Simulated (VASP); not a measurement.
# Gap, carriers and strain in PbO, part 10 of 11

Wanted: where the band edges of PbO lie, how heavy the carriers are and how strain moves the gap. The start is a cell from a database of measured crystal structures.

VASP 6.6.1, plane waves and PAW; the level of theory is named at each step.

So far, least gap on mesh and path (eV): step 3 (bands on a dense mesh) 1.24; step 10 (k-mesh 8×8×6, points per path segment 16, strain hydrostatic …) 1.16; step 16 (k-mesh 8×8×6, points per path segment 16, strain along x 0.5 %) 1.27; step 20 (k-mesh 8×8×6, points per path segment 16, strain along y 0.5 %) 1.27; step 22 (k-mesh 8×8×6, points per path segment 16, strain along z -0.5 %) 1.22.

The database entry behind the starting cell differs from later determinations by our own check (an axis about 0.4 % long against later determinations), so it need not match the best structure at ambient conditions.

**23. Strained cell, atoms relaxed**

Level of this step: LDA; plane waves and PAW (Pb_d, O) (VASP).

The input, INCAR:

```
SYSTEM = PbO
PREC = Accurate
ENCUT = 520
EDIFF = 1E-06
NELM = 100
ISMEAR = 0
SIGMA = 0.02
LREAL = .FALSE.
ALGO = Normal
GGA = CA
NBANDS = 26
LORBIT = 11
LWAVE = .FALSE.
LCHARG = .FALSE.
KPAR = 4
IBRION = 2
NSW = 30
ISIF = 2
EDIFFG = -0.003
```

The input, POSCAR:

```
PbO
1.0
    3.9900000000      0.0000000000      0.0000000000
    0.0000000000      3.9900000000      0.0000000000
    0.0000000000      0.0000000000      5.0350500000
Pb O
2 2
Direct
    0.0000000000      0.5000000000      0.2333557641
    0.5000000000      0.0000000000      0.7666442359
    0.0000000000      0.0000000000      0.0000000000
    0.5000000000      0.5000000000      0.0000000000
```

The input, KPOINTS:

```
Automatic mesh
0
Gamma
8 8 6
0 0 0
```

Potentials, in the order of the species: Pb_d and O (LDA family, release 64).

Command:

```console
> mpirun -np 4 vasp_std
```

The log of the run:

```text
[... set-up lines as in an earlier step ...]
 entering main loop
       N       E                     dE             d eps       ncg     rms          rms(c)
DAV:   1     0.453898785077E+03    0.45390E+03   -0.19926E+04  3120   0.182E+03
DAV:   2     0.333104384921E+02   -0.42059E+03   -0.40821E+03  3228   0.464E+02
DAV:   3    -0.261887268125E+02   -0.59499E+02   -0.58004E+02  4040   0.188E+02
DAV:   4    -0.287536843707E+02   -0.25650E+01   -0.25537E+01  3670   0.412E+01
[...]
DAV:  12    -0.243862549118E+02    0.46310E-04   -0.23166E-04  4550   0.152E-01    0.370E-02
DAV:  13    -0.243862401222E+02    0.14790E-04   -0.94099E-05  4568   0.748E-02    0.523E-03
DAV:  14    -0.243862399514E+02    0.17085E-06   -0.49281E-06  3300   0.298E-02
   1 F= -.24386240E+02 E0= -.24386240E+02  d E =-.243862E+02
[...]
N       E                     dE             d eps       ncg     rms          rms(c)
DAV:   1    -0.243863010339E+02   -0.60912E-04   -0.24981E-01  3760   0.257E+00    0.395E-02
DAV:   2    -0.243867060584E+02   -0.40502E-03   -0.43371E-03  4496   0.616E-01    0.216E-02
DAV:   3    -0.243866956084E+02    0.10450E-04   -0.49061E-05  4766   0.857E-02    0.128E-02
DAV:   4    -0.243866902826E+02    0.53258E-05   -0.16307E-05  4206   0.709E-02    0.370E-03
DAV:   5    -0.243866903328E+02   -0.50153E-07   -0.24315E-06  2692   0.112E-02
   2 F= -.24386690E+02 E0= -.24386690E+02  d E =-.450381E-03
 trial-energy change:   -0.000450  1 .order   -0.000441   -0.000716   -0.000166
 step:   1.2690(harm=  1.3024)  dis= 0.00528  next Energy=   -24.386713 (dE=-0.473E-03)
[...]
N       E                     dE             d eps       ncg     rms          rms(c)
DAV:   1    -0.243866892371E+02    0.10455E-05   -0.18108E-02  3772   0.690E-01    0.987E-03
DAV:   2    -0.243867167221E+02   -0.27485E-04   -0.29467E-04  4450   0.157E-01    0.541E-03
DAV:   3    -0.243867160986E+02    0.62353E-06   -0.34007E-06  3376   0.219E-02
   3 F= -.24386716E+02 E0= -.24386716E+02  d E =-.476147E-03
[...]
reached required accuracy - stopping structural energy minimisation
```

Elapsed: 85 s, on 4 MPI ranks of AMD EPYC 7R43, shared host; peak memory 0.79 GiB; 5.6 min of CPU time.

From OUTCAR (step 23):

```text
  Total       -1.0128838     -1.0128838     -0.4999208      0.0000000      0.0000000      0.0000000
  in kB      -20.2451319    -20.2451319     -9.9922250      0.0000000      0.0000000      0.0000000
  external PRESSURE =     -16.8274962 kB  Pullay stress =       0.0000000 kB

 POSITION                                       TOTAL-FORCE (eV/Angst)
 -----------------------------------------------------------------------------------
      0.00000      1.99500      1.16968         0.000000     -0.000000     -0.000576
      1.99500      0.00000      3.86537        -0.000000      0.000000      0.000576
      0.00000      0.00000      0.00000         0.000000      0.000000      0.000000
      1.99500      1.99500      0.00000         0.000000     -0.000000      0.000000
 -----------------------------------------------------------------------------------
    total drift:                                0.000000      0.000000     -0.000000

  FREE ENERGIE OF THE ION-ELECTRON SYSTEM (eV)
  ---------------------------------------------------
  free  energy   TOTEN  =       -24.3867160986 eV

  energy  without entropy=      -24.3867160986  energy(sigma->0) =      -24.38671610

[... 2 parts as in an earlier step ...]

[... 2 further parts left out ...]
[key lines of the parts left out:]
E-fermi :   4.8594
```

**24. Bands of the strained cell**

INCAR: that of step 23 with these lines changed.

```diff
@@ -10,3 +10,3 @@
 GGA = CA
-NBANDS = 26
+NBANDS = 34
 LORBIT = 11
@@ -15,5 +15,2 @@
 KPAR = 4
-IBRION = 2
-NSW = 30
 ISIF = 2
-EDIFFG = -0.003
```

POSCAR: that of step 23 with these lines changed.

```diff
@@ -8,4 +8,4 @@
 Direct
-    0.0000000000      0.5000000000      0.2333557641
-    0.5000000000      0.0000000000      0.7666442359
+    0.0000000000      0.5000000000      0.2323080254
+    0.5000000000      0.0000000000      0.7676919746
     0.0000000000      0.0000000000      0.0000000000
```

KPOINTS is that of step 23.

The input, KPOINTS_OPT:

```
Line mode
16
Line-mode
Reciprocal
  0.00000000   0.00000000   0.00000000 GAMMA
  0.00000000   0.50000000   0.00000000 X

  0.00000000   0.50000000   0.00000000 X
  0.50000000   0.50000000   0.00000000 M

  0.50000000   0.50000000   0.00000000 M
  0.00000000   0.00000000   0.00000000 GAMMA

  0.00000000   0.00000000   0.00000000 GAMMA
  0.00000000   0.00000000   0.50000000 Z

  0.00000000   0.00000000   0.50000000 Z
  0.00000000   0.50000000   0.50000000 R

  0.00000000   0.50000000   0.50000000 R
  0.50000000   0.50000000   0.50000000 A

  0.50000000   0.50000000   0.50000000 A
  0.00000000   0.00000000   0.50000000 Z

  0.00000000   0.50000000   0.00000000 X
  0.00000000   0.50000000   0.50000000 R

  0.50000000   0.50000000   0.00000000 M
  0.50000000   0.50000000   0.50000000 A
```

Command:

```console
> mpirun -np 4 vasp_std
```

The log of the run:

```text
[... set-up lines as in an earlier step ...]
 entering main loop
       N       E                     dE             d eps       ncg     rms          rms(c)
DAV:   1     0.464979019800E+03    0.46498E+03   -0.18814E+04  4080   0.139E+03
DAV:   2     0.298393455960E+02   -0.43514E+03   -0.40603E+03  4176   0.394E+02
DAV:   3    -0.261965598290E+02   -0.56036E+02   -0.54400E+02  4824   0.154E+02
DAV:   4    -0.287390738794E+02   -0.25425E+01   -0.25329E+01  4884   0.342E+01
[...]
DAV:  12    -0.243867196791E+02    0.29923E-04   -0.14912E-04  6198   0.917E-02    0.204E-02
DAV:  13    -0.243867159138E+02    0.37654E-05   -0.38136E-05  4754   0.324E-02    0.345E-03
DAV:  14    -0.243867158397E+02    0.74037E-07   -0.12163E-06  3226   0.887E-03
   1 F= -.24386716E+02 E0= -.24386716E+02  d E =-.166032E-44
 Start KPOINTS_OPT (optional k-point list driver)
k-point batch [1-60\144]
       N       E                     dE             ncg
DAV:   1     0.133824891814E+05   -0.28541E+05     4080
DAV:   2    -0.118122553998E+05   -0.25195E+05     4136
DAV:   3    -0.149792213252E+05   -0.31670E+04     4846
DAV:   4    -0.151276973591E+05   -0.14848E+03     4980
DAV:   5    -0.151328117001E+05   -0.51143E+01     5576
DAV:   6    -0.151330016374E+05   -0.18994E+00     5604
DAV:   7    -0.151330065974E+05   -0.49600E-02     5708
DAV:   8    -0.151330066645E+05   -0.67082E-04     5208
DAV:   9    -0.151330066651E+05   -0.60632E-06     3400
[...]
k-point batch [121-144\144]
       N       E                     dE             ncg
DAV:   1     0.467611784838E+05   -0.26916E+05     1640
DAV:   2     0.368214560580E+05   -0.99397E+04     1672
DAV:   3     0.355397802453E+05   -0.12817E+04     1966
DAV:   4     0.354818436164E+05   -0.57937E+02     1960
DAV:   5     0.354798275084E+05   -0.20161E+01     2242
DAV:   6     0.354797515884E+05   -0.75920E-01     2060
DAV:   7     0.354797479883E+05   -0.36001E-02     2360
DAV:   8     0.354797479710E+05   -0.17368E-04     1932
DAV:   9     0.354797479706E+05   -0.32526E-06     1348
```

Elapsed: 95 s, on 4 MPI ranks; peak memory 1.2 GiB; 6.2 min of CPU time.

Parts of OUTCAR (step 24):

```text
  Total       -1.0287010     -1.0287010     -0.5148148      0.0000000     -0.0000000      0.0000000
  in kB      -20.5612808    -20.5612808    -10.2899198      0.0000000     -0.0000000      0.0000000
  external PRESSURE =     -17.1374938 kB  Pullay stress =       0.0000000 kB

 POSITION                                       TOTAL-FORCE (eV/Angst)
 -----------------------------------------------------------------------------------
      0.00000      1.99500      1.16968         0.000000      0.000000     -0.001590
      1.99500      0.00000      3.86537         0.000000      0.000000      0.001590
      0.00000      0.00000      0.00000         0.000000     -0.000000      0.000000
      1.99500      1.99500      0.00000         0.000000      0.000000      0.000000
 -----------------------------------------------------------------------------------
    total drift:                                0.000000      0.000000     -0.000000

  FREE ENERGIE OF THE ION-ELECTRON SYSTEM (eV)
  ---------------------------------------------------
  free  energy   TOTEN  =       -24.3867158397 eV

  energy  without entropy=      -24.3867158397  energy(sigma->0) =      -24.38671584

[... 2 parts as in an earlier step ...]

[... 1 further part left out ...]
[key lines of the parts left out:]
E-fermi :   4.9241
```

The electronic bands at the labelled points (eV, zero at the valence-band top; v1 is the highest filled band, c1 the lowest empty one):

```tsv
point	v4	v3	v2	v1	c1	c2	c3	c4
Γ	-1.74	-1.74	-1.71	-0.03	2.25	5.19	5.68	5.68
0.53 of the way	-2.55	-2.20	-2.02	-0.23	3.47	3.52	5.31	6.03
X	-3.09	-3.09	-1.61	-1.61	3.33	3.33	6.36	6.36
0.47 of the way	-2.24	-2.24	-1.46	-1.46	2.65	2.65	5.44	5.44
M	-1.60	-1.60	-1.09	-1.09	1.26	1.26	5.24	5.24
0.47 of the way	-2.84	-2.78	-1.30	-0.52	2.97	3.25	4.76	5.09
Γ	-1.74	-1.74	-1.71	-0.03	2.25	5.19	5.68	5.68
0.47 of the way	-1.75	-1.75	-1.73	-0.29	1.88	4.64	4.64	4.90
Z	-1.77	-1.77	-1.75	-0.88	1.72	4.02	4.02	4.19
0.53 of the way	-2.41	-2.22	-1.16	-0.88	2.28	3.03	4.72	6.60
R	-3.06	-3.06	-0.96	-0.96	3.03	3.03	6.30	6.30
0.53 of the way	-1.73	-1.73	-1.50	-1.50	3.45	3.45	4.49	4.49
A	-2.18	-2.18	-1.10	-1.10	3.50	3.50	4.62	4.62
0.53 of the way	-2.95	-1.53	-1.34	-0.97	2.35	3.58	3.78	6.58
Z	-1.77	-1.77	-1.75	-0.88	1.72	4.02	4.02	4.19
jump to X	-3.09	-3.09	-1.61	-1.61	3.33	3.33	6.36	6.36
0.53 of the way	-3.08	-3.08	-1.21	-1.21	3.16	3.16	6.46	6.46
R	-3.06	-3.06	-0.96	-0.96	3.03	3.03	6.30	6.30
jump to M	-1.60	-1.60	-1.09	-1.09	1.26	1.26	5.24	5.24
0.47 of the way	-1.87	-1.87	-1.10	-1.10	1.97	1.97	5.45	5.45
A	-2.18	-2.18	-1.10	-1.10	3.50	3.50	4.62	4.62
```

Of the projections kept (Pb, O), the largest for each band there; the rest of the weight can lie on other orbitals:

```tsv
point	v4	v3	v2	v1	c1	c2	c3	c4
Γ	O 0.90	O 0.90	O 0.93	O 0.61	Pb 0.81	Pb 0.93	Pb 0.64	Pb 0.64
X	O 0.81	O 0.81	O 0.60	O 0.60	Pb 0.58	Pb 0.58	Pb 0.56	Pb 0.56
M	Pb 0.57	Pb 0.57	O 0.97	O 0.97	Pb 0.83	Pb 0.83	Pb 0.87	Pb 0.87
Γ	O 0.90	O 0.90	O 0.93	O 0.61	Pb 0.81	Pb 0.93	Pb 0.64	Pb 0.64
Z	O 0.89	O 0.89	O 0.92	O 0.78	Pb 0.91	Pb 0.92	Pb 0.92	Pb 0.87
R	O 0.81	O 0.81	O 0.69	O 0.69	O 0.60	O 0.60	Pb 0.83	Pb 0.83
```

Between step 8 and this run (strain along z 0.5 %) the value for the least gap on mesh and path moves from 1.24 eV to 1.26 eV.

**25. Deformation of the gap**

This step: gap under strain, LDA; plane waves and PAW (VASP 6.6.1).

The slopes are differences of the gaps above.

This step runs nothing: it gathers the runs above.

Linear strain along the axis, or along all three; slopes differ where strain splits an edge or moves it to another point. Gap under strain:

```tsv
strain	gap at -0.5 % (eV)	gap unstrained (eV)	gap at +0.5 % (eV)	slope under compression (eV per unit strain)	slope under tension (eV per unit strain)
hydrostatic	1.164	1.242	1.319	15.66	15.36
along x	1.212	1.242	1.27	5.94	5.66
along y	1.212	1.242	1.27	5.96	5.66
along z	1.223	1.242	1.262	3.72	3.98
```

**26. Orbitals for bands with HSE06**

This step: PBE; plane waves and PAW (Pb_d, O) (VASP 6.6.1).

The hybrid starts from PBE orbitals, which saves many expensive cycles.

The input, INCAR:

```
SYSTEM = PbO
PREC = Accurate
ENCUT = 520
EDIFF = 1E-05
NELM = 100
ISMEAR = 0
SIGMA = 0.02
LREAL = .FALSE.
ALGO = Normal
GGA = PE
NBANDS = 26
LORBIT = 11
LWAVE = .TRUE.
LCHARG = .FALSE.
KPAR = 4
```

The input, POSCAR:

```
PbO
1.0
    3.9900000000      0.0000000000      0.0000000000
    0.0000000000      3.9900000000      0.0000000000
    0.0000000000      0.0000000000      5.0100000000
Pb O
2 2
Direct
    0.0000000000      0.5000000000      0.2333557641
    0.5000000000      0.0000000000      0.7666442359
    0.0000000000      0.0000000000      0.0000000000
    0.5000000000      0.5000000000      0.0000000000
```

The input, KPOINTS:

```
Automatic mesh
0
Gamma
4 4 4
0 0 0
```

Command:

```console
> mpirun -np 4 vasp_std
```

The log of the run:

```text
[banner, memory and clock lines left out]
running    4 mpi-ranks, on    1 nodes
 distrk:  each k-point on    1 cores,    4 groups
 distr:  one band on    1 cores,    1 groups

 POSCAR found type information on POSCAR PbO
 POSCAR found :  2 types and       4 ions
|                                                                             |
|               ----> ADVICE to this user running VASP <----                  |
|                                                                             |
|     You enforced a specific xc type in the INCAR file but a different       |
|     [... a line on the potential file left out ...]
|     I HOPE YOU KNOW WHAT YOU ARE DOING!                                     |
|                                                                             |

 LDA part: xc-table for (Slater+PW92), standard interpolation
 POSCAR, INCAR and KPOINTS ok, starting setup
 FFT: planning ... GRIDC
 FFT: planning ... GRID_SOFT
 FFT: planning ... GRID
 WAVECAR not read
 entering main loop
       N       E                     dE             d eps       ncg     rms          rms(c)
DAV:   1     0.457154743389E+03    0.45715E+03   -0.19983E+04   936   0.182E+03
DAV:   2     0.338371617338E+02   -0.42332E+03   -0.41120E+03   984   0.462E+02
DAV:   3    -0.237455932239E+02   -0.57583E+02   -0.55673E+02  1218   0.187E+02
DAV:   4    -0.262250230370E+02   -0.24794E+01   -0.24695E+01  1092   0.405E+01
DAV:   5    -0.262991850668E+02   -0.74162E-01   -0.74082E-01  1196   0.729E+00    0.129E+01
DAV:   6    -0.215786177038E+02    0.47206E+01   -0.27714E+01  1388   0.419E+01    0.531E+00
DAV:   7    -0.214284371424E+02    0.15018E+00   -0.29480E+00  1168   0.135E+01    0.252E+00
DAV:   8    -0.214185082704E+02    0.99289E-02   -0.63860E-01  1250   0.614E+00    0.105E+00
DAV:   9    -0.213984224431E+02    0.20086E-01   -0.94673E-02  1432   0.282E+00    0.279E-01
DAV:  10    -0.213997472261E+02   -0.13248E-02   -0.13089E-02  1090   0.704E-01    0.993E-02
DAV:  11    -0.213998910931E+02   -0.14387E-03   -0.28516E-03  1426   0.441E-01    0.819E-02
DAV:  12    -0.213998021934E+02    0.88900E-04   -0.39215E-04  1414   0.230E-01    0.302E-02
DAV:  13    -0.213997962718E+02    0.59216E-05   -0.66494E-05  1054   0.584E-02
   1 F= -.21399796E+02 E0= -.21399796E+02  d E =-.524077E-31
 writing wavefunctions
```

It took 17 s on 4 MPI ranks; peak memory 0.67 GiB; 66 s of CPU time.

From OUTCAR (step 26):

```text
   k-points           NKPTS =     18   k-points in BZ     NKDIM =     18   number of bands    NBANDS=     26

   NELECT =      40.0000    total number of electrons

 E-fermi :   5.3025

 k-point     1 :       0.0000    0.0000    0.0000
  band No.  band energies     occupation
    ...
     16       0.8430      2.00000
     17       3.4391      2.00000
     18       3.4391      2.00000
     19       3.4501      2.00000
     20       5.1433      2.00000
     21       7.5005      0.00000
     22      10.5730      0.00000
     23      10.8779      0.00000
     24      10.8779      0.00000
     25      11.8087      0.00000
    ...

  Total        2.4516079      2.4516079      2.2195474      0.0000000     -0.0000000      0.0000000
  in kB       49.2468060     49.2468060     44.5852795      0.0000000     -0.0000000      0.0000000
  external PRESSURE =      47.6929639 kB  Pullay stress =       0.0000000 kB

 POSITION                                       TOTAL-FORCE (eV/Angst)
 -----------------------------------------------------------------------------------
      0.00000      1.99500      1.16911         0.000000      0.000000      0.563846
      1.99500      0.00000      3.84089        -0.000000      0.000000     -0.563846
      0.00000      0.00000      0.00000        -0.000000      0.000000      0.000000
      1.99500      1.99500      0.00000         0.000000      0.000000      0.000000
 -----------------------------------------------------------------------------------
    total drift:                                0.000000      0.000000      0.000000

  FREE ENERGIE OF THE ION-ELECTRON SYSTEM (eV)
  ---------------------------------------------------
  free  energy   TOTEN  =       -21.3997962718 eV

  energy  without entropy=      -21.3997962718  energy(sigma->0) =      -21.39979627

[... 7 parts as in an earlier step ...]

[... 9 further parts left out ...]
```

The PAW data sets were made with LDA, a small mismatch for this functional.

A gap read on the k-mesh alone can miss the band edges.

This step gave:

```
SCF cycles                     : 13
bands                          : 26
irreducible k-points           : 18
free energy (TOTEN)            : -21.40 eV
Fermi energy                   : 5.303 eV
pressure                       : 4.769 GPa
valence top at k               : 0, 0, 0
least direct gap at k          : 0, 0, 0.25
gap on the k-mesh              : 1.323 eV
least direct gap on the k-mesh : 2.315 eV
```

Force by atom:

```tsv
atom	x (eV/Å)	y (eV/Å)	z (eV/Å)	size
Pb1	0.000	0.000	0.564	0.564
Pb2	0.000	0.000	-0.564	0.564
O3	0.000	0.000	0.000	0.000
O4	0.000	0.000	0.000	0.000
```

At this level the gap is 1.32 eV on the k-mesh of the self-consistent run, which can miss the band edges.

(Part 10 of 11 ends here.)

[Lines on the potential files, build, host, timing and source positions are cut from VASP's logs without a mark.]

[Logs are printed without paths, hosts, clocks, repeated set-up lines and the standing remarks that a program may print on its own settings, such as how far it seeks lower states.]

[Hosts, paths, dates, database ids (printed as entryN), source tags and the programs' standing remarks are cut or masked in the printed files.]

[In band tables of VASP the shares of atoms and orbitals are scaled to a sum of 1 inside the atoms' spheres.]
